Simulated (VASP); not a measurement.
# SrTl (Pm-3m) in VASP: further runs

Runs on SrTl. Level: PBEsol. Tasks: single point, relaxation of cell and atoms.

Everything below comes from runs of VASP 6.6.1. Logs are shortened: lines on timing, memory, paths and dates and some standing lists are left out, and cuts for length are marked.

## 1. The cell of the first run

It takes space group Pm-3m (No. 221, cubic). The conventional cell has a = 4.018 Å, b = 4.018 Å, c = 4.018 Å, α = 90.00°, β = 90.00°, γ = 90.00°. Within 4.6 Å of Sr (site symmetry m-3m) lie 8 Tl at 3.48 Å and 6 Sr at 4.02 Å. Tl (site symmetry m-3m) has 8 Sr at 3.48 Å and 6 Tl at 4.02 Å within 4.6 Å.

## 2. Single point, PBEsol

INCAR reads:

```
PREC = Accurate
ENCUT = 520
EDIFF = 1E-6
ISMEAR = -1
SIGMA = 0.05
LREAL = F
LASPH = T
NELM = 80
ALGO = Normal
ISIF = 2
LWAVE = F
LCHARG = T
GGA = PS
LELF = T
LVHAR = T
NBANDS = 18
```

KPOINTS reads:

```
Automatic mesh
0
Gamma
  8 8 8
```

POSCAR reads:

```
SrTl
1.0
    4.0182622502      0.0000000000      0.0000000000
    0.0000000000      4.0182622502      0.0000000000
    0.0000000000      0.0000000000      4.0182622502
Sr Tl
1 1
Direct
    0.0000000000      0.0000000000      0.0000000000
    0.5000000000      0.5000000000      0.5000000000
```

Potentials or basis: VASP PAW PBE potentials, release 64 (Sr_sv, Tl_d).

Command:

```console
> cat potpaw_PBE.64/Sr_sv/POTCAR potpaw_PBE.64/Tl_d/POTCAR > POTCAR
> mpirun -np 1 vasp_std > vasp.out
```

OUTCAR:

```text
PREC = Accurate
   ENCUT = 520
   EDIFF = 1E-6
   ISMEAR = -1
   LREAL = F
   LASPH = T
   NELM = 80
   ISIF = 2
   GGA = PS

 ion  position               nearest neighbor table
   1  0.000  0.000  0.000-   2 3.48   2 3.48   2 3.48   2 3.48   2 3.48   2 3.48   2 3.48   2 3.48

   2  0.500  0.500  0.500-   1 3.48   1 3.48   1 3.48   1 3.48   1 3.48   1 3.48   1 3.48   1 3.48

  LATTYP: Found a simple cubic cell.
 ALAT       =     4.0182622502

  Lattice vectors:

 A1 = (   4.0182622502,   0.0000000000,   0.0000000000)
 A2 = (   0.0000000000,   4.0182622502,   0.0000000000)
 A3 = (   0.0000000000,   0.0000000000,   4.0182622502)

Analysis of symmetry for initial positions (statically):
=====================================================================
 Subroutine PRICEL returns:
 Original cell was already a primitive cell.

 Routine SETGRP: Setting up the symmetry group for a
 simple cubic supercell.

 Subroutine GETGRP returns: Found 48 space group operations
 (whereof 48 operations were pure point group operations)
 out of a pool of 48 trial point group operations.

The static configuration has the point symmetry O_h .

Analysis of symmetry for dynamics (positions and initial velocities):
=====================================================================
 Subroutine PRICEL returns:
 Original cell was already a primitive cell.

 Routine SETGRP: Setting up the symmetry group for a
 simple cubic supercell.

 Subroutine GETGRP returns: Found 48 space group operations
 (whereof 48 operations were pure point group operations)
 out of a pool of 48 trial point group operations.

The dynamic configuration has the point symmetry O_h .

 Subroutine INISYM returns: Found 48 space group operations
 (whereof 48 operations are pure point group operations),
 and found     1 'primitive' translations

----------------------------------------------------------------------------------------

                                     Primitive cell

  volume of cell :      64.8806

  direct lattice vectors                    reciprocal lattice vectors
     4.018262250  0.000000000  0.000000000     0.248863797  0.000000000  0.000000000
     0.000000000  4.018262250  0.000000000     0.000000000  0.248863797  0.000000000
     0.000000000  0.000000000  4.018262250     0.000000000  0.000000000  0.248863797

  length of vectors
     4.018262250  4.018262250  4.018262250     0.248863797  0.248863797  0.248863797

  position of ions in fractional coordinates (direct lattice)
     0.000000000  0.000000000  0.000000000
     0.500000000  0.500000000  0.500000000

  ion indices of the primitive-cell ions
   primitive index   ion index
                 1           1
                 2           2

----------------------------------------------------------------------------------------

 KPOINTS: Automatic mesh

Automatic generation of k-mesh.
 Grid dimensions read from file:
 generate k-points for:    8    8    8

 Generating k-lattice:

  Cartesian coordinates                     Fractional coordinates (reciprocal lattice)
     0.031107975  0.000000000  0.000000000     0.125000000  0.000000000  0.000000000
     0.000000000  0.031107975  0.000000000     0.000000000  0.125000000  0.000000000
     0.000000000  0.000000000  0.031107975     0.000000000  0.000000000  0.125000000

  Length of vectors
     0.031107975  0.031107975  0.031107975

  Shift w.r.t. Gamma in fractional coordinates (k-lattice)
     0.000000000  0.000000000  0.000000000

 Subroutine IBZKPT returns following result:
 ===========================================

 Found     35 irreducible k-points:

 Following reciprocal coordinates:
            Coordinates               Weight
  0.000000  0.000000  0.000000      1.000000
  0.125000  0.000000  0.000000      6.000000
  0.250000  0.000000  0.000000      6.000000
  0.375000  0.000000  0.000000      6.000000
  0.500000  0.000000  0.000000      3.000000
  0.125000  0.125000  0.000000     12.000000
[... 16 lines left out ...]
  0.375000  0.375000  0.125000     24.000000
  0.500000  0.375000  0.125000     24.000000
 [... further k-points ...]
   k-points           NKPTS =     35   k-points in BZ     NKDIM =     35   number of bands    NBANDS=     18
   number of dos      NEDOS =    301   number of ions     NIONS =      2
   total plane-waves  NPLWV =  27000
   dimension x,y,z NGX =    30 NGY =   30 NGZ =   30
   dimension x,y,z NGXF=    60 NGYF=   60 NGZF=   60
   ions per type =               1   1
   NGX,Y,Z   is equivalent  to a cutoff of  12.41, 12.41, 12.41 a.u.
   NGXF,Y,Z  is equivalent  to a cutoff of  24.82, 24.82, 24.82 a.u.
 SYSTEM =  unknown system
   PREC   = accura    normal or accurate (medium, high low for compatibility)
   ISTART =      0    job   : 0-new  1-cont  2-samecut
   ICHARG =      2    charge: 1-file 2-atom 10-const
   ISPIN  =      1    spin polarized calculation?
   LNONCOLLINEAR =      F non collinear calculations
   LSORBIT =      F    spin-orbit coupling
   LASPH  =      T    aspherical Exc in radial PAW
   ENCUT  =  520.0 eV  38.22 Ry    6.18 a.u.   7.47  7.47  7.47*2*pi/ulx,y,z
   NELM   =     80;   NELMIN=  2; NELMDL= -5     # of ELM steps
   EDIFF  = 0.1E-05   stopping-criterion for ELM
   LREAL  =      F    real-space projection
   EDIFFG = 0.1E-04   stopping-criterion for IOM
   NSW    =      0    number of steps for IOM
   IBRION =     -1    ionic relax: 0-MD 1-quasi-New 2-CG
   NFREE  =      0    steps in history (QN), initial steepest desc. (CG)
   ISIF   =      2    stress and relaxation
   ISYM   =      2    0-nonsym 1-usesym 2-fastsym
   POTIM  = 0.5000    time-step for ionic-motion
   TEBEG  =    0.0;   TEEND  =   0.0 temperature during run
   PSTRESS=    0.0 pullay stress
   NELECT =      23.0000    total number of electrons
   NUPDOWN=      -1.0000    fix difference up-down
   EMIN   =  10.00;   EMAX   =-10.00  energy-range for DOS
   EFERMI =   0.00;   METHOD = LEGACY
   ISMEAR =    -1;   SIGMA  =   0.05  broadening in eV -4-tet -1-fermi 0-gaus
   EFERMI_NEDOS =   21; number of points for ismear=-14 and -15
   IALGO  =     38    algorithm
   IMIX   =      4    mixing-type and parameters
     AMIX     =   0.40;   BMIX     =  1.00
     AMIX_MAG =   1.60;   BMIX_MAG =  1.00
  volume/ion in A,a.u.               =      32.44       218.92
  Fermi-wavevector in a.u.,A,eV,Ry     =   1.158633  2.189499 18.264870  1.342430
  Thomas-Fermi vector in A             =   2.295233
   LORBIT       =      0    0 simple, 1 ext, 2 COOP (PROOUT), +10 PAW based schemes
   GGA     = PS    functional components
   LHFCALC =     F    Hartree Fock is set to
   AEXX    =    0.0000 exact exchange contribution
   IVDW    =     0    specifies the selected vdW correction
   LEPSILON=     F    determine dielectric tensor
   LRPA    =     F    only Hartree local field effects (RPA)
 non-spin polarized calculation
  energy-cutoff  :      520.00
  volume of cell :       64.88
 maximum number of plane-waves:      1775
 NGX is ok and might be reduce to    30
   NGX = 15   NGY = 15   NGZ = 15

 number of electron      23.0000010 magnetization

 Free energy of the ion-electron system (eV)
  ---------------------------------------------------
  ext. energy  EPLUGINS =         0.00000000
  ---------------------------------------------------
  free energy    TOTEN  =        -5.41859147 eV

  energy without entropy =       -5.40506015  energy(sigma->0) =       -5.41182581

 E-fermi :   4.3694     XC(G=0):  -9.4960

 val. band max:        4.3528187559   @ k =   0.2500   0.2500   0.2500
 cond. band min:       4.4213672937   @ k =   0.3750   0.2500   0.1250
 fundamental gap:      0.0685485378
 Fermi energy:         4.3694230607

 k-point     1 :       0.0000    0.0000    0.0000
  band No.  band energies     occupation
      1     -31.3013      2.00000
      2     -13.2724      2.00000
      3     -13.2724      2.00000
      4     -13.2724      2.00000
      5      -7.0512      2.00000
      6      -7.0512      2.00000
[... 10 lines left out ...]
     17       9.5169      0.00000
     18       9.5169      0.00000

 k-point     2 :       0.1250    0.0000    0.0000
  band No.  band energies     occupation
      1     -31.2995      2.00000
      2     -13.3092      2.00000
      3     -13.2703      2.00000
      4     -13.2703      2.00000
      5      -7.0486      2.00000
      6      -7.0271      2.00000
[... 10 lines left out ...]
     17       9.8872      0.00000
     18       9.8874      0.00000

 k-point     3 :       0.2500    0.0000    0.0000
  band No.  band energies     occupation
      1     -31.2953      2.00000
      2     -13.3963      2.00000
      3     -13.2655      2.00000
      4     -13.2655      2.00000
      5      -7.0422      2.00000
      6      -6.9689      2.00000
[... 10 lines left out ...]
     17      10.7303      0.00000
     18      10.7303      0.00000

 k-point     4 :       0.3750    0.0000    0.0000
  band No.  band energies     occupation
      1     -31.2910      2.00000
      2     -13.4810      2.00000
      3     -13.2606      2.00000
      4     -13.2606      2.00000
      5      -7.0357      2.00000
      6      -6.9459      2.00000
[... 10 lines left out ...]
     17      11.5976      0.00000
     18      11.6908      0.00000

 k-point     5 :       0.5000    0.0000    0.0000
  band No.  band energies     occupation
      1     -31.2893      2.00000
      2     -13.5154      2.00000
      3     -13.2585      2.00000
      4     -13.2585      2.00000
      5      -7.0330      2.00000
      6      -6.9491      2.00000
[... 10 lines left out ...]
     17      10.7477      0.00000
     18      11.2958      0.00000

 k-point     6 :       0.1250    0.1250    0.0000
  band No.  band energies     occupation
      1     -31.2978      2.00000
      2     -13.3114      2.00000
      3     -13.3012      2.00000
      4     -13.2680      2.00000
      5      -7.0357      2.00000
      6      -7.0136      2.00000
[... 307 lines left out ...]
 k-point    21 :       0.3750    0.2500    0.1250
  band No.  band energies     occupation
      1     -31.2837      2.00000
      2     -13.4531      2.00000
      3     -13.3634      2.00000
      4     -13.2795      2.00000
      5      -6.9972      2.00000
      6      -6.9700      2.00000
[... 10 lines left out ...]
     17      10.1629      0.00000
     18      11.0513      0.00000

 k-point    22 :       0.5000    0.2500    0.1250
  band No.  band energies     occupation
      1     -31.2820      2.00000
      2     -13.4844      2.00000
      3     -13.3591      2.00000
      4     -13.2762      2.00000
      5      -7.0077      2.00000
      6      -6.9678      2.00000
[... 10 lines left out ...]
     17      10.5103      0.00000
     18      11.1837      0.00000

 k-point    23 :       0.3750    0.3750    0.1250
  band No.  band energies     occupation
      1     -31.2797      2.00000
      2     -13.4415      2.00000
      3     -13.4336      2.00000
      4     -13.2706      2.00000
      5      -7.0223      2.00000
      6      -6.9748      2.00000
[... 10 lines left out ...]
     17      10.3401      0.00000
     18      10.6355      0.00000

 k-point    24 :       0.5000    0.3750    0.1250
  band No.  band energies     occupation
      1     -31.2780      2.00000
      2     -13.4677      2.00000
      3     -13.4312      2.00000
      4     -13.2669      2.00000
      5      -7.0329      2.00000
      6      -6.9770      2.00000
[... 10 lines left out ...]
     17      10.5358      0.00000
     18      11.0015      0.00000

 [... further k-points ...]
[... 5 lines left out ...]
  --------------------------------------------------------------------------------------
  -------------------------------------------------------------------------------------
  Total        0.0167037      0.0167037      0.0167037      0.0000000      0.0000000      0.0000000
  in kB        0.4124857      0.4124857      0.4124857      0.0000000      0.0000000      0.0000000
  external PRESSURE =       0.4124857 kB  Pullay stress =       0.0000000 kB

 VOLUME and BASIS-vectors are now :
 -----------------------------------------------------------------------------
  energy-cutoff  :      520.00
  volume of cell :       64.88
      direct lattice vectors                 reciprocal lattice vectors
     4.018262250  0.000000000  0.000000000     0.248863797  0.000000000  0.000000000
     0.000000000  4.018262250  0.000000000     0.000000000  0.248863797  0.000000000
     0.000000000  0.000000000  4.018262250     0.000000000  0.000000000  0.248863797

 POSITION                                       TOTAL-FORCE (eV/Angst)
 -----------------------------------------------------------------------------------
      0.00000      0.00000      0.00000         0.000000      0.000000      0.000000
      2.00913      2.00913      2.00913         0.000000      0.000000      0.000000
 -----------------------------------------------------------------------------------
    total drift:                                0.000000      0.000000      0.000000

  FREE ENERGIE OF THE ION-ELECTRON SYSTEM (eV)
  ---------------------------------------------------
  free  energy   TOTEN  =        -5.4185914670 eV

  energy  without entropy=       -5.4050601453  energy(sigma->0) =       -5.41182581
```

Wall time 25 s (1 thread of Intel Xeon Platinum 8259CL at 2.50GHz (Skylake/Cascade Lake), shared host); peak memory 0.19 GiB.

Results:

* Free energy: -5.4186 eV
* Pressure: 0.0 GPa
* Band gap on the k mesh: zero (an odd number of electrons rules out a gap without spin polarisation)

Levels at points of the mesh, in eV from the Fermi level:
```tsv
k point	band 9	band 10	band 11	band 12	band 13	band 14	band 15	band 16
(0.00, 0.00, 0.00)	-11.30	-7.93	1.24	1.24	2.93	2.93	2.93	4.50
(0.50, 0.00, 0.00)	-11.26	-6.38	-3.00	1.61	1.63	1.63	5.13	6.02
(0.50, 0.50, 0.00)	-11.16	-5.98	-0.81	-0.81	0.97	3.76	3.76	4.68
(0.50, 0.50, 0.50)	-11.16	-4.67	-1.46	-1.46	-1.46	4.43	4.43	4.43
```

Caveat: the PAW data sets were made with another functional, which shifts forces and pressure a little; spin-orbit coupling is left out, which moves the levels of the heavy elements.

## 3. Single point, PBEsol

INCAR reads:

```
SYSTEM = SrTl
PREC = Accurate ; ENCUT = 520
EDIFF = 1E-6 ; ISMEAR = -1
SIGMA = 0.05 ; LREAL = .FALSE.
LASPH = .TRUE. ; NELM = 60
ALGO = Normal ; ISIF = 2
LWAVE = .FALSE. ; LCHARG = .FALSE.
GGA = PS ; NBANDS = 18
```

KPOINTS reads:

```
Automatic mesh
0
G
  8 8 8
  0 0 0
```

POSCAR is that of step 2.

Potentials or basis: VASP PAW PBE potentials, release 64 (Sr_sv, Tl_d).

Command:

```console
> cat potpaw_PBE.64/Sr_sv/POTCAR potpaw_PBE.64/Tl_d/POTCAR > POTCAR
> mpirun -np 1 vasp_std > vasp.out
```

Run time: 25 s. Hardware: 1 thread of Intel Xeon Platinum 8259CL at 2.50GHz (Skylake/Cascade Lake), shared host; peak memory 0.19 GiB.

It converged, with:

```
Free energy            : -5.4186 eV
Pressure               : 0.0 GPa
Band gap on the k mesh : zero (an odd number of electrons rules out a gap without spin polarisation)
```

Levels at points of the mesh, in eV from the Fermi level:
```
           k point  band 10  band 11  band 12  band 13  band 14  band 15
(0.00, 0.00, 0.00)    -7.93     1.24     1.24     2.93     2.93     2.93
(0.50, 0.00, 0.00)    -6.38    -3.00     1.61     1.63     1.63     5.13
(0.50, 0.50, 0.00)    -5.98    -0.81    -0.81     0.97     3.76     3.76
(0.50, 0.50, 0.50)    -4.67    -1.46    -1.46    -1.46     4.43     4.43
```

Caveat: the PAW data sets were made with another functional, which shifts forces and pressure a little; spin-orbit coupling is left out, which moves the levels of the heavy elements.

(Continued in part 2 of 2.)

The gap in the log of VASP goes by the Fermi energy; the results here count the filled bands.